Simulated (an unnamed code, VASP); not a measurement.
# Ge (Germanium): VASP beside the unnamed code, part 3 of 3

Wanted: the spread between two codes on one cell, functional and k mesh. The cell is taken from a series of runs on this material, whose earlier steps may have relaxed, scaled, displaced or heated it; both programs get it as it stands. Other levels of theory on this material are compared in a session of their own.

VASP 6.6.1 and the unnamed code.

So far: Starting point; the unnamed code: zone-centre phonons, PBEsol; VASP: zone-centre phonons, PBEsol.

### 3. VASP: zone-centre phonons, PBEsol (continued)

Level of this step: PBEsol; plane waves and PAW (Ge_d) (VASP).

Numbers of over 12 decimals in the logs are rounded to 6 here.

OUTCAR, selected parts (step 3):

```text
ion  position               nearest neighbor table
   1  0.500  0.500  0.500-   2 2.42   2 2.42   2 2.42   2 2.42
   2  0.750  0.750  0.750-   1 2.42   1 2.42   1 2.42   1 2.42

  LATTYP: Found a trigonal (rhomboedric) cell.
 ALAT       =     3.9588373808
 COS(alpha) =     0.4999296438

 Subroutine GETGRP returns: Found 12 space group operations
 (whereof  6 operations were pure point group operations)

The static configuration has the point symmetry C_3v.
 The point group associated with its full space group is D_3d.

   k-points           NKPTS =   1728   k-points in BZ     NKDIM =   1728   number of bands    NBANDS=     20

   dimension x,y,z NGX =    30 NGY =   30 NGZ =   30
   dimension x,y,z NGXF=    60 NGYF=   60 NGZF=   60

   ENCUT  =  500.0 eV  36.75 Ry    6.06 a.u.   7.22  7.22  7.22*2*pi/ulx,y,z

   NELECT =      28.0000    total number of electrons

 k-points in reciprocal lattice and weights: Points of the shifted mesh
   0.04166667  0.04166667  0.04166667       0.001
   0.04166667  0.04166667  0.12500000       0.001
   0.04166667  0.04166667  0.20833333       0.001
   0.04166667  0.04166667  0.29166667       0.001
   0.04166667  0.04166667  0.37500000       0.001
   0.04166667  0.04166667  0.45833333       0.001
   0.04166667  0.04166667  0.54166667       0.001
   0.04166667  0.04166667  0.62500000       0.001
   0.04166667  0.04166667  0.70833333       0.001
[...]
0.95833333  0.95833333  0.87500000       0.001
   0.95833333  0.95833333  0.95833333       0.001

 average (electrostatic) potential at core
       1 -73.8861       2 -73.8861

  Total        0.7957097      0.7957097      0.7957097     -0.0003624     -0.0003624     -0.0003624
  in kB       29.0557059     29.0557059     29.0557059     -0.0132325     -0.0132325     -0.0132325
  external PRESSURE =      29.0557059 kB  Pullay stress =       0.0000000 kB

  energy-cutoff  :      500.00
  volume of cell :       43.88
      direct lattice vectors                 reciprocal lattice vectors
    -0.000196946  2.799320754  2.799320754    -0.178595910  0.178608476  0.178608476
     2.799320754 -0.000196946  2.799320754     0.178608476 -0.178595910  0.178608476
     2.799320754  2.799320754 -0.000196946     0.178608476  0.178608476 -0.178595910

 POSITION                                       TOTAL-FORCE (eV/Angst)
 -----------------------------------------------------------------------------------
      2.79909      2.79909      2.79909        -0.000079     -0.000079     -0.000079
      4.19896      4.19896      4.19896         0.000079      0.000079      0.000079
 -----------------------------------------------------------------------------------
    total drift:                               -0.000000     -0.000000      0.000000

 Eigenvectors and eigenvalues of the dynamical matrix
 ----------------------------------------------------

   1 f  =    9.061617 THz    56.935822 2PiTHz  302.263022 cm-1    37.475822 meV
             X         Y         Z           dx          dy          dz
      2.799094  2.799094  2.799094    -0.288675   -0.288675    0.577350
      4.198962  4.198962  4.198962     0.288675    0.288675   -0.577350

   2 f  =    9.061617 THz    56.935822 2PiTHz  302.263022 cm-1    37.475822 meV
             X         Y         Z           dx          dy          dz
      2.799094  2.799094  2.799094    -0.500000    0.500000   -0.000000
      4.198962  4.198962  4.198962     0.500000   -0.500000   -0.000000

   3 f  =    9.061331 THz    56.934021 2PiTHz  302.253462 cm-1    37.474636 meV
             X         Y         Z           dx          dy          dz
      2.799094  2.799094  2.799094    -0.408248   -0.408248   -0.408248
      4.198962  4.198962  4.198962     0.408248    0.408248    0.408248

   4 f  =    0.000000 THz     0.000001 2PiTHz    0.000004 cm-1     0.000000 meV
             X         Y         Z           dx          dy          dz
      2.799094  2.799094  2.799094     0.016105    0.244529    0.663284
      4.198962  4.198962  4.198962     0.016105    0.244529    0.663284

   5 f  =    0.000000 THz     0.000000 2PiTHz    0.000001 cm-1     0.000000 meV
             X         Y         Z           dx          dy          dz
      2.799094  2.799094  2.799094     0.706106    0.026334   -0.026853
      4.198962  4.198962  4.198962     0.706106    0.026334   -0.026853

   6 f/i=    0.000000 THz     0.000001 2PiTHz    0.000004 cm-1     0.000000 meV
             X         Y         Z           dx          dy          dz
      2.799094  2.799094  2.799094    -0.033988    0.662957   -0.243584
      4.198962  4.198962  4.198962    -0.033988    0.662957   -0.243584

 ELASTIC MODULI CONTR FROM IONIC RELAXATION (kBar)
 Direction    XX          YY          ZZ          XY          YZ          ZX
 --------------------------------------------------------------------------------
 XX          -0.0092     -0.0032     -0.0032      0.3749      1.6193      0.1819
 YY          -0.0032     -0.0092     -0.0032      0.1819      0.3749      1.6193
 ZZ          -0.0032     -0.0032     -0.0092      1.6193      0.1819      0.3749
 XY           0.3749      0.1819      1.6193   -303.5128      1.2429      1.2429
 YZ           1.6193      0.3749      0.1819      1.2429   -303.5128      1.2429
 ZX           0.1819      1.6193      0.3749      1.2429      1.2429   -303.5128
 --------------------------------------------------------------------------------
```

### 4. Comparison

Known differences besides the potentials themselves: the cutoff is 420 eV in the unnamed code and 500 eV in VASP; the unnamed code makes its cores anew for this functional, VASP keeps those of its PBE data sets. Total energies have different zeros and are not compared.

The two programs side by side:

```csv
quantity,unnamed code,VASP,difference
optical mode 1 to 3 (cm⁻¹),301.5,302.3,-0.24 %
```

Modes are paired by rising frequency, not by their patterns, so a pair may set unlike modes beside each other; they are those without the splitting of longitudinal modes.

### 5. What came out

| Property | Result |
| --- | --- |
| r.m.s. difference of the optical zone-centre modes, each program's sorted by frequency (zone-centre phonons, PBEsol) | 0.73 cm⁻¹ |

**Reading.** The r.m.s. difference of the optical zone-centre modes, each program's sorted by frequency is 0.73 cm⁻¹ (zone-centre phonons, PBEsol). 3 further pairs of this series are not shown here. How closely two codes agree says nothing of how well the functional describes the real material.

Run times and hardware (DFPT phonons, PBEsol, Ge, 2 atoms, k-mesh 12×12×12), on shared hosts:

| program | cutoff | hardware | wall time |
| --- | --- | --- | --- |
| VASP | 500 eV | 2 MPI ranks of Intel Xeon 6975P-C (Granite Rapids) | not given |
| unnamed code | 420 eV | 4 threads of Arm Neoverse N1 | 34 s |

[Lines on the potential files, build, host, timing and source positions are cut from VASP's logs without a mark.]

[Logs are printed without paths, hosts, clocks, repeated set-up lines and the standing remarks that a program may print on its own settings, such as how far it seeks lower states.]

[Hosts, paths, dates, database ids (printed as entryN), source tags and the programs' standing remarks are cut or masked in the printed files.]

[VASP runs that did not converge can be left out without a line of their own.]
